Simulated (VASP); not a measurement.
# Zr5Al4 (P6_3/mcm) in VASP: single point with PBEsol

Aim: the single point of Zr5Al4 with PBEsol.

Everything below comes from runs of VASP 6.6.1. Logs are shortened: lines on timing, memory, paths and dates and some standing lists are left out, and cuts for length are marked.

### Step 1. The cell of the first run

Symmetry: P6_3/mcm, No. 193, hexagonal system. Conventional cell: a = 8.439 Å, b = 8.439 Å, c = 5.791 Å, α = 90.00°, β = 90.00°, γ = 120.00°. Zr (site symmetry m2m) has 7 Al at 2.85 to 2.97 Å and 8 Zr at 3.34 to 3.80 Å within 3.8 Å. Zr (site symmetry 32) has 8 Zr at 2.90 to 3.34 Å and 6 Al at 3.04 Å within 3.8 Å. Within 3.7 Å of Al (site symmetry m2m) lie 9 Zr at 2.85 to 3.04 Å and 4 Al at 3.44 to 3.64 Å. Al (site symmetry -3m) has 6 Zr at 2.85 Å and 8 Al at 2.90 to 3.44 Å within 3.8 Å.

### Step 2. Single point, PBEsol

INCAR

```
  ALGO = Normal
  EDIFF = 1E-6
  ENCUT = 500
  GGA = PS
  GGA_COMPAT = False
  ISIF = 2
  ISMEAR = 0
  LASPH = True
  LCHARG = True
  LELF = True
  LREAL = False
  LVHAR = True
  LWAVE = False
  NBANDS = 87
  NELM = 120
  PREC = Accurate
  SIGMA = 0.1
```

KPOINTS

```
k-points
0
Gamma
  3 3 4
```

POSCAR

```
Zr5Al4
1.0
    8.4393956139      0.0000000000      0.0000000000
   -4.2196978069      7.3087309942      0.0000000000
    0.0000000000      0.0000000000      5.7912609200
Zr Al
10 8
Direct
    0.2911217000      0.2911217000      0.7500000000
    0.0000000000      0.7088783000      0.7500000000
    0.0000000000      0.2911217000      0.2500000000
    0.7088783000      0.0000000000      0.7500000000
    0.3333333300      0.6666666700      0.5000000000
    0.7088783000      0.7088783000      0.2500000000
    0.2911217000      0.0000000000      0.2500000000
    0.6666666700      0.3333333300      0.5000000000
    0.6666666700      0.3333333300      0.0000000000
    0.3333333300      0.6666666700      0.0000000000
    0.0000000000      0.6306180400      0.2500000000
    0.3693819600      0.3693819600      0.2500000000
    0.6306180400      0.0000000000      0.2500000000
    0.0000000000      0.0000000000      0.0000000000
    0.3693819600      0.0000000000      0.7500000000
    0.6306180400      0.6306180400      0.7500000000
    0.0000000000      0.0000000000      0.5000000000
    0.0000000000      0.3693819600      0.7500000000
```

Potentials or basis: VASP PAW PBE potentials, release 64 (Zr_sv, Al).

Started as:

```console
$ cat potpaw_PBE.64/Zr_sv/POTCAR potpaw_PBE.64/Al/POTCAR > POTCAR
$ mpirun -np 1 vasp_std > vasp.out
```

OUTCAR:

```text
EDIFF = 1E-6
   ENCUT = 500
   GGA = PS
   ISIF = 2
   ISMEAR = 0
   LASPH = True
   LREAL = False
   NELM = 120
   PREC = Accurate

 ion  position               nearest neighbor table
   1  0.291  0.291  0.750-  15 2.85  18 2.85  17 2.85  14 2.85  16 2.87  12 2.97  12 2.97  10 3.34
                             5 3.34   8 3.34   9 3.34   7 3.80   7 3.80   3 3.80   3 3.80
   2  0.000  0.709  0.750-  16 2.85  15 2.85  14 2.85  17 2.85  18 2.87  11 2.97  11 2.97  10 3.34
                             5 3.34   8 3.34   9 3.34   6 3.80   6 3.80   7 3.80   7 3.80
   3  0.000  0.291  0.250-  12 2.85  13 2.85  14 2.85  17 2.85  11 2.87  18 2.97  18 2.97   9 3.34
                             8 3.34  10 3.34   5 3.34   1 3.80   1 3.80   4 3.80   4 3.80
   4  0.709  0.000  0.750-  16 2.85  18 2.85  17 2.85  14 2.85  15 2.87  13 2.97  13 2.97   9 3.34
                             8 3.34  10 3.34   5 3.34   6 3.80   6 3.80   3 3.80   3 3.80
   5  0.333  0.667  0.500-  10 2.90  10 2.90  15 3.04  11 3.04  13 3.04  18 3.04  12 3.04  16 3.04
                             7 3.34   2 3.34   3 3.34   4 3.34   1 3.34   6 3.34
   6  0.709  0.709  0.250-  13 2.85  11 2.85  14 2.85  17 2.85  12 2.87  16 2.97  16 2.97   9 3.34
                             8 3.34  10 3.34   5 3.34   4 3.80   4 3.80   2 3.80   2 3.80
   7  0.291  0.000  0.250-  12 2.85  11 2.85  14 2.85  17 2.85  13 2.87  15 2.97  15 2.97  10 3.34
                             5 3.34   8 3.34   9 3.34   1 3.80   1 3.80   2 3.80   2 3.80
   8  0.667  0.333  0.500-   9 2.90   9 2.90  13 3.04  18 3.04  15 3.04  11 3.04  16 3.04  12 3.04
                             4 3.34   3 3.34   2 3.34   7 3.34   6 3.34   1 3.34
   9  0.667  0.333  0.000-   8 2.90   8 2.90  13 3.04  18 3.04  15 3.04  11 3.04  16 3.04  12 3.04
[... 17 lines left out ...]
  18  0.000  0.369  0.750-   1 2.85   4 2.85   2 2.87   3 2.97   3 2.97   9 3.04   8 3.04  10 3.04
                             5 3.04

  LATTYP: Found a hexagonal cell.
 ALAT       =     8.4393956139
 C/A-ratio  =     0.6862174953

  Lattice vectors:

 A1 = (   8.4393956139,   0.0000000000,   0.0000000000)
 A2 = (  -4.2196978069,   7.3087309942,   0.0000000000)
 A3 = (   0.0000000000,   0.0000000000,   5.7912609200)

Analysis of symmetry for initial positions (statically):
=====================================================================
 Subroutine PRICEL returns:
 Original cell was already a primitive cell.

 Routine SETGRP: Setting up the symmetry group for a
 hexagonal supercell.

 Subroutine GETGRP returns: Found 24 space group operations
 (whereof 12 operations were pure point group operations)
 out of a pool of 24 trial point group operations.

The static configuration has the point symmetry D_3d.
 The point group associated with its full space group is D_6h.

Analysis of symmetry for dynamics (positions and initial velocities):
=====================================================================
 Subroutine PRICEL returns:
 Original cell was already a primitive cell.

 Routine SETGRP: Setting up the symmetry group for a
 hexagonal supercell.

 Subroutine GETGRP returns: Found 24 space group operations
 (whereof 12 operations were pure point group operations)
 out of a pool of 24 trial point group operations.

The dynamic configuration has the point symmetry D_3d.
 The point group associated with its full space group is D_6h.

 Subroutine INISYM returns: Found 24 space group operations
 (whereof 12 operations are pure point group operations),
 and found     1 'primitive' translations

----------------------------------------------------------------------------------------

                                     Primitive cell

  volume of cell :     357.2123

  direct lattice vectors                    reciprocal lattice vectors
     8.439395614  0.000000000  0.000000000     0.118491897  0.068411329  0.000000000
    -4.219697807  7.308730994  0.000000000     0.000000000  0.136822658  0.000000000
     0.000000000  0.000000000  5.791260920     0.000000000  0.000000000  0.172673968

  length of vectors
     8.439395614  8.439395614  5.791260920     0.136822658  0.136822658  0.172673968

  position of ions in fractional coordinates (direct lattice)
     0.291121700  0.291121700  0.750000000
     0.000000000  0.708878300  0.750000000
     0.000000000  0.291121700  0.250000000
     0.708878300  0.000000000  0.750000000
     0.333333330  0.666666670  0.500000000
     0.708878300  0.708878300  0.250000000
[... 10 lines left out ...]
     0.000000000  0.000000000  0.500000000
     0.000000000  0.369381960  0.750000000

  ion indices of the primitive-cell ions
   primitive index   ion index
                 1           1
                 2           2
                 3           3
                 4           4
                 5           5
                 6           6
[... 10 lines left out ...]
                17          17
                18          18

----------------------------------------------------------------------------------------

 KPOINTS: k-points

Automatic generation of k-mesh.
 Grid dimensions read from file:
 generate k-points for:    3    3    4

 Generating k-lattice:

  Cartesian coordinates                     Fractional coordinates (reciprocal lattice)
     0.039497299  0.022803776  0.000000000     0.333333333  0.000000000  0.000000000
     0.000000000  0.045607553  0.000000000     0.000000000  0.333333333  0.000000000
     0.000000000  0.000000000  0.043168492     0.000000000  0.000000000  0.250000000

  Length of vectors
     0.045607553  0.045607553  0.043168492

  Shift w.r.t. Gamma in fractional coordinates (k-lattice)
     0.000000000  0.000000000  0.000000000

 Subroutine IBZKPT returns following result:
 ===========================================

 Found      9 irreducible k-points:

 Following reciprocal coordinates:
            Coordinates               Weight
  0.000000  0.000000  0.000000      1.000000
  0.333333  0.000000  0.000000      6.000000
  0.333333  0.333333  0.000000      2.000000
  0.000000  0.000000  0.250000      2.000000
  0.333333  0.000000  0.250000     12.000000
  0.333333  0.333333  0.250000      4.000000
  0.000000  0.000000  0.500000      1.000000
  0.333333  0.000000  0.500000      6.000000
  0.333333  0.333333  0.500000      2.000000
   k-points           NKPTS =      9   k-points in BZ     NKDIM =      9   number of bands    NBANDS=     87
   number of dos      NEDOS =    301   number of ions     NIONS =     18
   total plane-waves  NPLWV = 172032
   dimension x,y,z NGX =    64 NGY =   64 NGZ =   42
   dimension x,y,z NGXF=   128 NGYF=  128 NGZF=   84
   ions per type =              10   8
   NGX,Y,Z   is equivalent  to a cutoff of  12.61, 12.61, 12.06 a.u.
   NGXF,Y,Z  is equivalent  to a cutoff of  25.21, 25.21, 24.11 a.u.
 SYSTEM =  unknown system
   PREC   = accura    normal or accurate (medium, high low for compatibility)
   ISTART =      0    job   : 0-new  1-cont  2-samecut
   ICHARG =      2    charge: 1-file 2-atom 10-const
   ISPIN  =      1    spin polarized calculation?
   LNONCOLLINEAR =      F non collinear calculations
   LSORBIT =      F    spin-orbit coupling
   LASPH  =      T    aspherical Exc in radial PAW
   ENCUT  =  500.0 eV  36.75 Ry    6.06 a.u.  15.39 15.39 10.56*2*pi/ulx,y,z
   NELM   =    120;   NELMIN=  2; NELMDL= -5     # of ELM steps
   EDIFF  = 0.1E-05   stopping-criterion for ELM
   LREAL  =      F    real-space projection
   EDIFFG = 0.1E-04   stopping-criterion for IOM
   NSW    =      0    number of steps for IOM
   IBRION =     -1    ionic relax: 0-MD 1-quasi-New 2-CG
   NFREE  =      0    steps in history (QN), initial steepest desc. (CG)
   ISIF   =      2    stress and relaxation
   ISYM   =      2    0-nonsym 1-usesym 2-fastsym
   POTIM  = 0.5000    time-step for ionic-motion
   TEBEG  =    0.0;   TEEND  =   0.0 temperature during run
   PSTRESS=    0.0 pullay stress
   NELECT =     144.0000    total number of electrons
   NUPDOWN=      -1.0000    fix difference up-down
   EMIN   =  10.00;   EMAX   =-10.00  energy-range for DOS
   EFERMI =   0.00;   METHOD = LEGACY
   ISMEAR =     0;   SIGMA  =   0.10  broadening in eV -4-tet -1-fermi 0-gaus
   EFERMI_NEDOS =   21; number of points for ismear=-14 and -15
   IALGO  =     38    algorithm
   IMIX   =      4    mixing-type and parameters
     AMIX     =   0.40;   BMIX     =  1.00
     AMIX_MAG =   1.60;   BMIX_MAG =  1.00
  volume/ion in A,a.u.               =      19.85       133.92
  Fermi-wavevector in a.u.,A,eV,Ry     =   1.209354  2.285348 19.899031  1.462538
  Thomas-Fermi vector in A             =   2.344934
   LORBIT       =      0    0 simple, 1 ext, 2 COOP (PROOUT), +10 PAW based schemes
   GGA     = PS    functional components
   LHFCALC =     F    Hartree Fock is set to
   AEXX    =    0.0000 exact exchange contribution
   IVDW    =     0    specifies the selected vdW correction
   LEPSILON=     F    determine dielectric tensor
   LRPA    =     F    only Hartree local field effects (RPA)
 non-spin polarized calculation
 Gauss-broadening in eV      SIGMA  =   0.10
  energy-cutoff  :      500.00
  volume of cell :      357.21
 maximum number of plane-waves:      9123
 NGX is ok and might be reduce to    64
   NGX = 31   NGY = 31   NGZ = 21

 number of electron     144.0000001 magnetization

 Free energy of the ion-electron system (eV)
  ---------------------------------------------------
  ext. energy  EPLUGINS =         0.00000000
  ---------------------------------------------------
  free energy    TOTEN  =      -131.21330164 eV

  energy without entropy =     -131.16909836  energy(sigma->0) =     -131.19120000

 E-fermi :   8.2796     XC(G=0): -10.9487

 val. band max:        8.2504854135   @ k =   0.3333   0.3333   0.2500
 cond. band min:       8.3622112188   @ k =   0.3333   0.3333   0.2500
 fundamental gap:      0.1117258053
 Fermi energy:         8.2795898158

 k-point     1 :       0.0000    0.0000    0.0000
  band No.  band energies     occupation
      1     -40.1661      2.00000
      2     -40.1555      2.00000
      3     -40.1555      2.00000
      4     -40.1503      2.00000
      5     -40.1503      2.00000
      6     -40.1480      2.00000
[... 772 lines left out ...]
     83       9.9923      0.00000
     84       9.9934      0.00000
 [bands above 84 left out]

------------------------ aborting loop because EDIFF is reached ----------------------------------------

  FORCE on cell =-STRESS in cart. coord.  units (eV):
  Direction    XX          YY          ZZ          XY          YZ          ZX
  --------------------------------------------------------------------------------------
  -------------------------------------------------------------------------------------
  Total       -5.5314207     -5.5314207     -5.4795487     -0.0000000      0.0000000     -0.0000000
  in kB      -24.8096603    -24.8096603    -24.5770028     -0.0000000      0.0000000     -0.0000000
  external PRESSURE =     -24.7321078 kB  Pullay stress =       0.0000000 kB

 VOLUME and BASIS-vectors are now :
 -----------------------------------------------------------------------------
  energy-cutoff  :      500.00
  volume of cell :      357.21
      direct lattice vectors                 reciprocal lattice vectors
     8.439395614  0.000000000  0.000000000     0.118491897  0.068411329  0.000000000
    -4.219697807  7.308730994  0.000000000     0.000000000  0.136822658  0.000000000
     0.000000000  0.000000000  5.791260920     0.000000000  0.000000000  0.172673968

 POSITION                                       TOTAL-FORCE (eV/Angst)
 -----------------------------------------------------------------------------------
      1.22845      2.12773      4.34345         0.020245      0.035065      0.000000
     -2.99125      5.18100      4.34345         0.020245     -0.035065      0.000000
     -1.22845      2.12773      1.44782        -0.020245      0.035065      0.000000
      5.98250      0.00000      4.34345        -0.040489      0.000000     -0.000000
     -0.00000      4.87249      2.89563         0.000000      0.000000      0.000000
      2.99125      5.18100      1.44782        -0.020245     -0.035065      0.000000
[... 10 lines left out ...]
      0.00000      0.00000      2.89563         0.000000      0.000000      0.000000
     -1.55868      2.69971      4.34345        -0.017407      0.030150     -0.000000
 -----------------------------------------------------------------------------------
    total drift:                               -0.000000      0.000000      0.000000

  FREE ENERGIE OF THE ION-ELECTRON SYSTEM (eV)
  ---------------------------------------------------
  free  energy   TOTEN  =      -131.2133016427 eV

  energy  without entropy=     -131.1690983616  energy(sigma->0) =     -131.19120000
```

It took 6.6 min on 1 thread of Intel Xeon (Emerald Rapids), shared host; peak memory 0.49 GiB.

What came out:

```yaml
Free_energy: -131.2133 eV
Pressure: -2.5 GPa
Largest_force: 0.040 eV/Å
Band_gap_on_the_k_mesh: zero (bands 72 and 73 overlap by 0.43 eV)
```

Forces on the atoms (eV/Å):
```
Zr   0.020  0.035  0.000
Zr   0.020 -0.035  0.000
Zr  -0.020  0.035  0.000
Zr  -0.040  0.000  0.000
Zr   0.000  0.000  0.000
Zr  -0.020 -0.035  0.000
Zr   0.040  0.000  0.000
Zr   0.000  0.000  0.000
Zr   0.000  0.000  0.000
Zr   0.000  0.000  0.000
Al   0.017 -0.030  0.000
Al   0.017  0.030  0.000
Al  -0.035  0.000  0.000
Al   0.000  0.000  0.000
Al   0.035  0.000  0.000
Al  -0.017 -0.030  0.000
Al   0.000  0.000  0.000
Al  -0.017  0.030  0.000
```

Levels at points of the mesh, in eV from the Fermi level:
| k point | band 70 | band 71 | band 72 | band 73 | band 74 | band 75 |
| --- | --- | --- | --- | --- | --- | --- |
| (0.00, 0.00, 0.00) | -0.63 | -0.31 | 0.17 | 0.17 | 0.25 | 0.25 |
| (0.00, 0.00, 0.50) | -0.43 | 0.27 | 0.27 | 0.27 | 0.27 | 0.34 |

Caveat: the PAW data sets were made with another functional, which shifts forces and pressure a little.

The gap in the log of VASP goes by the Fermi energy; the results here count the filled bands.